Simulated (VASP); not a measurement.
# GaN: relaxation of the cell

GaN, F-43m (no. 216), 2 atoms in the cell. PBEsol; PAW potentials Ga_d, N (PBE set).

## Input

INCAR.step1:
```
ALGO = Normal ; EDIFF = 1E-8
EDIFFG = -0.005 ; ENCUT = 720
GGA = PS ; IBRION = 2
ISIF = 3 ; ISMEAR = 0
KPAR = 8 ; LASPH = True
LCHARG = False ; LREAL = False
LWAVE = False ; NELM = 120
NSW = 60 ; PREC = Accurate
SIGMA = 0.02
```

INCAR.step2, as INCAR.step1 but for:
```
- EDIFFG = -0.005
- IBRION = 2
+ EDIFFG = -0.001
+ IBRION = 1
```

KPOINTS:
```
k-points
0
Gamma
  11 11 11
```

POSCAR.step1:
```
GaN
1.0
    0.0000000000      2.2535006075      2.2535006075
    2.2535006075      0.0000000000      2.2535006075
    2.2535006075      2.2535006075      0.0000000000
Ga N
1 1
Direct
    0.0000000000      0.0000000000      0.0000000000
    0.2500000000      0.2500000000      0.2500000000
```

Commands (each step's output is kept before the next begins):
```
cat potpaw_PBE.64/Ga_d/POTCAR potpaw_PBE.64/N/POTCAR > POTCAR
cp INCAR.step1 INCAR
cp POSCAR.step1 POSCAR
mpirun -np 8 vasp_std > vasp.out
cp CONTCAR POSCAR
cp INCAR.step2 INCAR
mpirun -np 8 vasp_std > vasp.out
```

## Result

- Volume (A^3): 22.713
- Pressure left (GPa): 0.00
- Ionic steps: 4
- SCF steps in all: 48

Ionic steps (each pass sets up its plane waves anew for its first cell):

| Pass | Step | Energy (eV) | Volume (A^3/atom) | Pressure (GPa) | SCF steps |
|---|---|---|---|---|---|
| 1 | 1 | -13.12814 | 11.4439 | -1.42 | 15 |
| 1 | 2 | -13.12824 | 11.2762 | 1.36 | 9 |
| 1 | 3 | -13.12892 | 11.3566 | -0.00 | 9 |
| 2 | 4 | -13.12870 | 11.3566 | -0.00 | 15 |

The volume after each pass is 11.3566, 11.3566 A^3/atom.

VASP 6.6.1 took 28 s on 8 cores (Intel Xeon Platinum 8488C (Sapphire Rapids)), a shared host.
